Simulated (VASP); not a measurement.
# YHSe (P-6m2) in VASP: notebook

The runs below take YHSe through single point, relaxation of cell and atoms, with r2SCAN.

All numbers are computed with VASP 6.6.1; they aren't measurements. Logs are shortened: lines on timing, memory, paths and dates and some standing lists are left out, and cuts for length are marked.

### Step 1. The cell of the first run

It takes space group P-6m2 (No. 187, hexagonal). The conventional cell has a = 3.839 Å, b = 3.839 Å, c = 3.919 Å, α = 90.00°, β = 90.00°, γ = 120.00°. Within 3.0 Å of Y (site symmetry -6m2) lie 3 H at 2.22 Å and 6 Se at 2.96 Å. H (site symmetry -6m2) has 3 Y at 2.22 Å and 6 Se at 2.96 Å within 3.0 Å. Within 4.0 Å of Se (site symmetry -6m2) lie 6 H at 2.96 Å and 6 Y at 2.96 Å and 8 Se at 3.84 to 3.92 Å.

### Step 2. Single point, r2SCAN

Input file POSCAR:

```
YHSe
1.0
    3.8389141076      0.0000000000      0.0000000000
   -1.9194570538      3.3245971401      0.0000000000
    0.0000000000      0.0000000000      3.9188948636
Y H Se
1 1 1
Direct
    0.0000000000      0.0000000000      0.0000000000
    0.3333333333      0.6666666667      0.0000000000
    0.6666666667      0.3333333333      0.5000000000
```

Input file INCAR.step1:

```
SYSTEM = YHSe
  PREC = Accurate
  ENCUT = 520
  ISMEAR = 0
  SIGMA = 0.01
  LREAL = .FALSE.
  LASPH = .TRUE.
  NELM = 80
  NBANDS = 16
  GGA = PE
  ALGO = Normal
  EDIFF = 1E-4
  LWAVE = .TRUE.
  LCHARG = .FALSE.
```

Input file INCAR.step2:

```
SYSTEM = YHSe
  PREC = Accurate
  ENCUT = 520
  EDIFF = 1E-6
  ISMEAR = 0
  SIGMA = 0.01
  LREAL = .FALSE.
  LASPH = .TRUE.
  NELM = 80
  ALGO = Normal
  ISIF = 2
  LWAVE = .FALSE.
  LCHARG = .TRUE.
  METAGGA = R2SCAN
  LMIXTAU = .TRUE.
  LELF = .TRUE.
  LVHAR = .TRUE.
  NBANDS = 16
  ISTART = 1
```

Input file KPOINTS:

```
regular mesh
0
G
  8 8 6
  0 0 0
```

Potentials or basis: VASP PAW PBE potentials, release 64 (Y_sv, H, Se).

Command:

```bash
> cat potpaw_PBE.64/Y_sv/POTCAR potpaw_PBE.64/H/POTCAR potpaw_PBE.64/Se/POTCAR > POTCAR
> cp INCAR.step1 INCAR
> mpirun -np 1 vasp_std > vasp.out
> cp INCAR.step2 INCAR
> mpirun -np 1 vasp_std > vasp.out
```

OUTCAR:

```text
SYSTEM = YHSe
   PREC = Accurate
   ENCUT = 520
   EDIFF = 1E-6
   ISMEAR = 0
   LREAL = .FALSE.
   LASPH = .TRUE.
   NELM = 80
   ISIF = 2
   METAGGA = R2SCAN
   ISTART = 1

 ion  position               nearest neighbor table
   1  0.000  0.000  0.000-   2 2.22   2 2.22   2 2.22   3 2.96   3 2.96   3 2.96   3 2.96   3 2.96
                             3 2.96
   2  0.333  0.667  0.000-   1 2.22   1 2.22   1 2.22
   3  0.667  0.333  0.500-   1 2.96   1 2.96   1 2.96   1 2.96   1 2.96   1 2.96

  LATTYP: Found a hexagonal cell.
 ALAT       =     3.8389141076
 C/A-ratio  =     1.0208342135

  Lattice vectors:

 A1 = (   3.8389141076,   0.0000000000,   0.0000000000)
 A2 = (  -1.9194570538,   3.3245971401,   0.0000000000)
 A3 = (   0.0000000000,   0.0000000000,   3.9188948636)

Analysis of symmetry for initial positions (statically):
=====================================================================
 Subroutine PRICEL returns:
 Original cell was already a primitive cell.

 Routine SETGRP: Setting up the symmetry group for a
 hexagonal supercell.

 Subroutine GETGRP returns: Found 12 space group operations
 (whereof 12 operations were pure point group operations)
 out of a pool of 24 trial point group operations.

The static configuration has the point symmetry D_3h.

Analysis of symmetry for dynamics (positions and initial velocities):
=====================================================================
 Subroutine PRICEL returns:
 Original cell was already a primitive cell.

 Routine SETGRP: Setting up the symmetry group for a
 hexagonal supercell.

 Subroutine GETGRP returns: Found 12 space group operations
 (whereof 12 operations were pure point group operations)
 out of a pool of 24 trial point group operations.

The dynamic configuration has the point symmetry D_3h.

 Subroutine INISYM returns: Found 12 space group operations
 (whereof 12 operations are pure point group operations),
 and found     1 'primitive' translations

----------------------------------------------------------------------------------------

                                     Primitive cell

  volume of cell :      50.0162

  direct lattice vectors                    reciprocal lattice vectors
     3.838914108  0.000000000  0.000000000     0.260490329  0.150394162  0.000000000
    -1.919457054  3.324597140  0.000000000     0.000000000  0.300788323  0.000000000
     0.000000000  0.000000000  3.918894864     0.000000000  0.000000000  0.255173980

  length of vectors
     3.838914108  3.838914108  3.918894864     0.300788323  0.300788323  0.255173980

  position of ions in fractional coordinates (direct lattice)
     0.000000000  0.000000000  0.000000000
     0.333333333  0.666666667  0.000000000
     0.666666667  0.333333333  0.500000000

  ion indices of the primitive-cell ions
   primitive index   ion index
                 1           1
                 2           2
                 3           3

----------------------------------------------------------------------------------------

 KPOINTS: regular mesh

Automatic generation of k-mesh.
 Grid dimensions read from file:
 generate k-points for:    8    8    6

 Generating k-lattice:

  Cartesian coordinates                     Fractional coordinates (reciprocal lattice)
     0.032561291  0.018799270  0.000000000     0.125000000 -0.000000000  0.000000000
     0.000000000  0.037598540  0.000000000     0.000000000  0.125000000  0.000000000
     0.000000000  0.000000000  0.042528997     0.000000000  0.000000000  0.166666667

  Length of vectors
     0.037598540  0.037598540  0.042528997

  Shift w.r.t. Gamma in fractional coordinates (k-lattice)
     0.000000000  0.000000000  0.000000000

 Subroutine IBZKPT returns following result:
 ===========================================

 Found     40 irreducible k-points:

 Following reciprocal coordinates:
            Coordinates               Weight
  0.000000  0.000000  0.000000      1.000000
  0.125000  0.000000  0.000000      6.000000
  0.250000  0.000000  0.000000      6.000000
  0.375000  0.000000  0.000000      6.000000
  0.500000  0.000000  0.000000      3.000000
  0.125000  0.125000  0.000000      6.000000
[... 16 lines left out ...]
  0.250000  0.000000  0.333333     12.000000
  0.375000  0.000000  0.333333     12.000000
 [... further k-points ...]
   k-points           NKPTS =     40   k-points in BZ     NKDIM =     40   number of bands    NBANDS=     16
   number of dos      NEDOS =    301   number of ions     NIONS =      3
   total plane-waves  NPLWV =  27000
   dimension x,y,z NGX =    30 NGY =   30 NGZ =   30
   dimension x,y,z NGXF=    60 NGYF=   60 NGZF=   60
   ions per type =               1   1   1
   NGX,Y,Z   is equivalent  to a cutoff of  12.99, 12.99, 12.73 a.u.
   NGXF,Y,Z  is equivalent  to a cutoff of  25.98, 25.98, 25.45 a.u.
 SYSTEM =  YHSe
   PREC   = accura    normal or accurate (medium, high low for compatibility)
   ISTART =      1    job   : 0-new  1-cont  2-samecut
   ICHARG =      0    charge: 1-file 2-atom 10-const
   ISPIN  =      1    spin polarized calculation?
   LNONCOLLINEAR =      F non collinear calculations
   LSORBIT =      F    spin-orbit coupling
   LASPH  =      T    aspherical Exc in radial PAW
   ENCUT  =  520.0 eV  38.22 Ry    6.18 a.u.   7.14  7.14  7.29*2*pi/ulx,y,z
   NELM   =     80;   NELMIN=  2; NELMDL=  0     # of ELM steps
   EDIFF  = 0.1E-05   stopping-criterion for ELM
   LREAL  =      F    real-space projection
   EDIFFG = 0.1E-04   stopping-criterion for IOM
   NSW    =      0    number of steps for IOM
   IBRION =     -1    ionic relax: 0-MD 1-quasi-New 2-CG
   NFREE  =      0    steps in history (QN), initial steepest desc. (CG)
   ISIF   =      2    stress and relaxation
   ISYM   =      2    0-nonsym 1-usesym 2-fastsym
   POTIM  = 0.5000    time-step for ionic-motion
   TEBEG  =    0.0;   TEEND  =   0.0 temperature during run
   PSTRESS=    0.0 pullay stress
   NELECT =      18.0000    total number of electrons
   NUPDOWN=      -1.0000    fix difference up-down
   EMIN   =  10.00;   EMAX   =-10.00  energy-range for DOS
   EFERMI =   0.00;   METHOD = LEGACY
   ISMEAR =     0;   SIGMA  =   0.01  broadening in eV -4-tet -1-fermi 0-gaus
   EFERMI_NEDOS =   21; number of points for ismear=-14 and -15
   IALGO  =     38    algorithm
   IMIX   =      4    mixing-type and parameters
     AMIX     =   0.40;   BMIX     =  1.00
     AMIX_MAG =   1.60;   BMIX_MAG =  1.00
  volume/ion in A,a.u.               =      16.67       112.51
  Fermi-wavevector in a.u.,A,eV,Ry     =   1.164471  2.200531 18.449399  1.355993
  Thomas-Fermi vector in A             =   2.301008
   LORBIT       =      0    0 simple, 1 ext, 2 COOP (PROOUT), +10 PAW based schemes
   METAGGA = R2SCAN    functional components
   LHFCALC =     F    Hartree Fock is set to
   AEXX    =    0.0000 exact exchange contribution
   IVDW    =     0    specifies the selected vdW correction
   LEPSILON=     F    determine dielectric tensor
   LRPA    =     F    only Hartree local field effects (RPA)
 non-spin polarized calculation
 Gauss-broadening in eV      SIGMA  =   0.01
  energy-cutoff  :      520.00
  volume of cell :       50.02
 maximum number of plane-waves:      1367
 NGX is ok and might be reduce to    30
   NGX = 15   NGY = 15   NGZ = 15

 number of electron      18.0000002 magnetization

 Free energy of the ion-electron system (eV)
  ---------------------------------------------------
  ext. energy  EPLUGINS =         0.00000000
  ---------------------------------------------------
  free energy    TOTEN  =       -43.05765368 eV

  energy without entropy =      -43.05765368  energy(sigma->0) =      -43.05765368

 E-fermi :   3.8459     XC(G=0): -10.7400

 val. band max:        3.6608359171   @ k =   0.0000   0.0000   0.5000
 cond. band min:       5.7343547922   @ k =   0.0000   0.0000   0.0000
 fundamental gap:      2.0735188751
 Fermi energy:         3.8459105005

 k-point     1 :       0.0000    0.0000    0.0000
  band No.  band energies     occupation
      1     -39.7876      2.00000
      2     -19.1092      2.00000
      3     -19.0008      2.00000
      4     -19.0008      2.00000
      5      -9.8306      2.00000
      6       0.1438      2.00000
[... 8 lines left out ...]
     15      11.5342      0.00000
     16      13.4334      0.00000

 k-point     2 :       0.1250    0.0000    0.0000
  band No.  band energies     occupation
      1     -39.7843      2.00000
      2     -19.1028      2.00000
      3     -19.0508      2.00000
      4     -19.0102      2.00000
      5      -9.7005      2.00000
      6      -0.0621      2.00000
[... 8 lines left out ...]
     15      12.0197      0.00000
     16      13.5765      0.00000

 k-point     3 :       0.2500    0.0000    0.0000
  band No.  band energies     occupation
      1     -39.7764      2.00000
      2     -19.1682      2.00000
      3     -19.0873      2.00000
      4     -19.0327      2.00000
      5      -9.3760      2.00000
      6      -0.7018      2.00000
[... 8 lines left out ...]
     15      12.2118      0.00000
     16      13.9458      0.00000

 k-point     4 :       0.3750    0.0000    0.0000
  band No.  band energies     occupation
      1     -39.7684      2.00000
      2     -19.2813      2.00000
      3     -19.0717      2.00000
      4     -19.0551      2.00000
      5      -9.0317      2.00000
      6      -1.3369      2.00000
[... 8 lines left out ...]
     15      11.5282      0.00000
     16      14.3562      0.00000
[... 324 lines left out ...]
 k-point    22 :       0.1250    0.0000    0.3333
  band No.  band energies     occupation
      1     -39.7781      2.00000
      2     -19.2547      2.00000
      3     -19.0342      2.00000
      4     -18.9980      2.00000
      5      -9.1739      2.00000
      6      -1.8255      2.00000
[... 8 lines left out ...]
     15      12.3049      0.00000
     16      13.5792      0.00000

 k-point    23 :       0.2500    0.0000    0.3333
  band No.  band energies     occupation
      1     -39.7703      2.00000
      2     -19.2257      2.00000
      3     -19.1399      2.00000
      4     -19.0193      2.00000
      5      -9.0453      2.00000
      6      -1.2788      2.00000
[... 8 lines left out ...]
     15      11.9536      0.00000
     16      13.8873      0.00000

 k-point    24 :       0.3750    0.0000    0.3333
  band No.  band energies     occupation
      1     -39.7626      2.00000
      2     -19.2471      2.00000
      3     -19.1921      2.00000
      4     -19.0404      2.00000
      5      -8.9136      2.00000
      6      -0.8183      2.00000
[... 8 lines left out ...]
     15      11.5440      0.00000
     16      13.4492      0.00000

 [... further k-points ...]

------------------------ aborting loop because EDIFF is reached ----------------------------------------

  FORCE on cell =-STRESS in cart. coord.  units (eV):
  Direction    XX          YY          ZZ          XY          YZ          ZX
  --------------------------------------------------------------------------------------
  -------------------------------------------------------------------------------------
  Total       -0.0085600     -0.0085600     -0.0104990      0.0000000      0.0000000      0.0000000
  in kB       -0.2742032     -0.2742032     -0.3363170      0.0000000      0.0000000      0.0000000
  external PRESSURE =      -0.2949078 kB  Pullay stress =       0.0000000 kB

 VOLUME and BASIS-vectors are now :
 -----------------------------------------------------------------------------
  energy-cutoff  :      520.00
  volume of cell :       50.02
      direct lattice vectors                 reciprocal lattice vectors
     3.838914108  0.000000000  0.000000000     0.260490329  0.150394162  0.000000000
    -1.919457054  3.324597140  0.000000000     0.000000000  0.300788323  0.000000000
     0.000000000  0.000000000  3.918894864     0.000000000  0.000000000  0.255173980

 POSITION                                       TOTAL-FORCE (eV/Angst)
 -----------------------------------------------------------------------------------
      0.00000      0.00000      0.00000        -0.000000      0.000000      0.000000
     -0.00000      2.21640      0.00000        -0.000000      0.000000      0.000000
      1.91946      1.10820      1.95945         0.000000     -0.000000      0.000000
 -----------------------------------------------------------------------------------
    total drift:                               -0.000000      0.000000      0.000000

  FREE ENERGIE OF THE ION-ELECTRON SYSTEM (eV)
  ---------------------------------------------------
  free  energy   TOTEN  =       -43.0576536789 eV

  energy  without entropy=      -43.0576536789  energy(sigma->0) =      -43.05765368
```

Wall time 88 s (1 thread of AMD EPYC 9R45 (Zen 5), shared host); peak memory 0.18 GiB.

What came out:

| Quantity | Value |
| --- | --- |
| Free energy | -43.0577 eV |
| Pressure | 0.0 GPa |
| Band gap on the k mesh | 2.07 eV (least direct gap 2.35 eV) |

Caveat: the PAW data sets were made with another functional, which shifts forces and pressure a little. A k mesh can miss the band edges.

### Step 3. Single point, r2SCAN

POSCAR is that of step 2.

Input file INCAR.step1:

```
PREC = Accurate ; ENCUT = 520
ISMEAR = -1 ; SIGMA = 0.1
LREAL = F ; LASPH = T
NELM = 100 ; NBANDS = 16
GGA = PE ; ALGO = Normal
EDIFF = 1E-4 ; LWAVE = T
LCHARG = F
```

Input file INCAR.step2:

```
PREC = Accurate ; ENCUT = 520
EDIFF = 1E-7 ; ISMEAR = -1
SIGMA = 0.1 ; LREAL = F
LASPH = T ; NELM = 100
ALGO = Normal ; ISIF = 2
LWAVE = F ; LCHARG = F
METAGGA = R2SCAN ; LMIXTAU = T
NBANDS = 16 ; ISTART = 1
```

Input file KPOINTS:

```
Automatic mesh
0
Gamma
  10 10 8
```

Potentials or basis: VASP PAW PBE potentials, release 64 (Y_sv, H, Se).

Command:

```bash
> cat potpaw_PBE.64/Y_sv/POTCAR potpaw_PBE.64/H/POTCAR potpaw_PBE.64/Se/POTCAR > POTCAR
> cp INCAR.step1 INCAR
> mpirun -np 1 vasp_std > vasp.out
> cp INCAR.step2 INCAR
> mpirun -np 1 vasp_std > vasp.out
```

It took 2.3 min on 1 thread of AMD EPYC 9R45 (Zen 5), shared host; peak memory 0.2 GiB.

It converged, with:

```
Free energy            : -43.0578 eV
Pressure               : 0.0 GPa
Band gap on the k mesh : 2.07 eV (least direct gap 2.35 eV)
```

Levels at points of the mesh, in eV from the valence-band top:
```tsv
k point	band 7	band 8	band 9	band 10	band 11	band 12
(0.00, 0.00, 0.00)	-1.63	-1.40	-1.40	2.07	4.34	4.34
(0.50, 0.00, 0.00)	-2.29	-2.01	-1.36	3.26	3.92	5.00
(0.00, 0.00, 0.50)	-1.03	-1.03	0.00	2.35	2.35	4.33
(0.50, 0.00, 0.50)	-3.56	-3.19	-2.19	4.30	5.43	5.51
```

Caveat: the PAW data sets were made with another functional, which shifts forces and pressure a little.

### Step 4. Relaxation of cell and atoms, r2SCAN

Input file POSCAR:

```
YHSe
1.0
    3.8409313358      0.0000000000      0.0000000000
   -1.9204656679      3.3263441110      0.0000000000
    0.0000000000      0.0000000000      3.9155495600
Y H Se
1 1 1
Direct
    0.0000000000      0.0000000000      0.0000000000
    0.3333333333      0.6666666667      0.0000000000
    0.6666666667      0.3333333333      0.5000000000
```

Input file INCAR.step1:

```
SYSTEM = YHSe
PREC = Accurate
ENCUT = 600
ISMEAR = -1
SIGMA = 0.1
LREAL = .False.
LASPH = .True.
NELM = 80
GGA = PE
ALGO = Normal
EDIFF = 1E-4
LWAVE = .True.
LCHARG = .False.
```

Input file INCAR.step2:

```
SYSTEM = YHSe
PREC = Accurate
ENCUT = 600
EDIFF = 1E-7
ISMEAR = -1
SIGMA = 0.1
LREAL = .False.
LASPH = .True.
NELM = 80
ALGO = Normal
ISIF = 3
LWAVE = .False.
LCHARG = .False.
METAGGA = R2SCAN
LMIXTAU = .True.
IBRION = 2
NSW = 100
EDIFFG = -0.002
ISTART = 1
```

Input file KPOINTS:

```
regular mesh
0
Gamma
  10 10 8
  0 0 0
```

Command:

```bash
> cat potpaw_PBE.64/Y_sv/POTCAR potpaw_PBE.64/H/POTCAR potpaw_PBE.64/Se/POTCAR > POTCAR
> cp INCAR.step1 INCAR
> mpirun -np 1 vasp_std > vasp.out
> cp INCAR.step2 INCAR
> mpirun -np 1 vasp_std > vasp.out
```

Wall time 8.7 min (1 thread of AMD EPYC 9R45 (Zen 5), shared host); peak memory 0.24 GiB.

It converged, with:

* Free energy: -43.0596 eV
* Relaxed volume: 16.67 Å³/atom
* Relaxed cell: a = 3.839 Å, b = 3.839 Å, c = 3.919 Å, α = 90.00°, β = 90.00°, γ = 120.00°
* Space group after relaxing (to 0.1 Å): P-6m2 (No. 187)
* Energy gained by relaxing: 0.0 meV/atom
* Ionic steps: 8
* Pressure after relaxing: 0.0 GPa
* Band gap on the k mesh: 2.07 eV (least direct gap 2.35 eV)

Final structure:
```
Y H Se
1.0
     3.83878    0.00000    0.00000
    -1.91939    3.32448    0.00000
     0.00000    0.00000    3.91880
Y H Se
1 1 1
Direct
  0.00000 0.00000 0.00000
  0.33333 0.66667 0.00000
  0.66667 0.33333 0.50000
```

Levels at points of the mesh, in eV from the valence-band top:
```tsv
k point	band 7	band 8	band 9	band 10	band 11	band 12
(0.00, 0.00, 0.00)	-1.62	-1.40	-1.40	2.07	4.35	4.35
(0.50, 0.00, 0.00)	-2.29	-2.01	-1.36	3.26	3.92	5.00
(0.00, 0.00, 0.50)	-1.03	-1.03	0.00	2.35	2.35	4.33
(0.50, 0.00, 0.50)	-3.56	-3.19	-2.19	4.30	5.43	5.52
```

Caveat: the PAW data sets were made with another functional, which shifts forces and pressure a little.

### Step 5. Overview

```tsv
task	cell	k mesh	cutoff (eV)	smearing	gap on the mesh (eV)	pressure (GPa)
single point	a = 3.839, b = 3.839, c = 3.919 Å, angles 90.0, 90.0, 120.0°, 3 atoms	8 × 8 × 6	520	gaussian 0.01 eV	2.07	0.0
single point	a = 3.839, b = 3.839, c = 3.919 Å, angles 90.0, 90.0, 120.0°, 3 atoms	10 × 10 × 8	520	fermi-dirac 0.1 eV	2.07	0.0
relaxation of cell and atoms	relaxed from a = 3.841, b = 3.841, c = 3.916 Å, angles 90.0, 90.0, 120.0°, 3 atoms	10 × 10 × 8	600	fermi-dirac 0.1 eV	2.07	0.0
```

Alike in all rows: level r2SCAN; potentials or basis VASP PAW PBE potentials, release 64 (Y_sv, H, Se); no spin polarisation.

Caveats: the PAW data sets were made with another functional, which shifts forces and pressure a little.

Absolute energies hang on the potentials; compare differences alone.
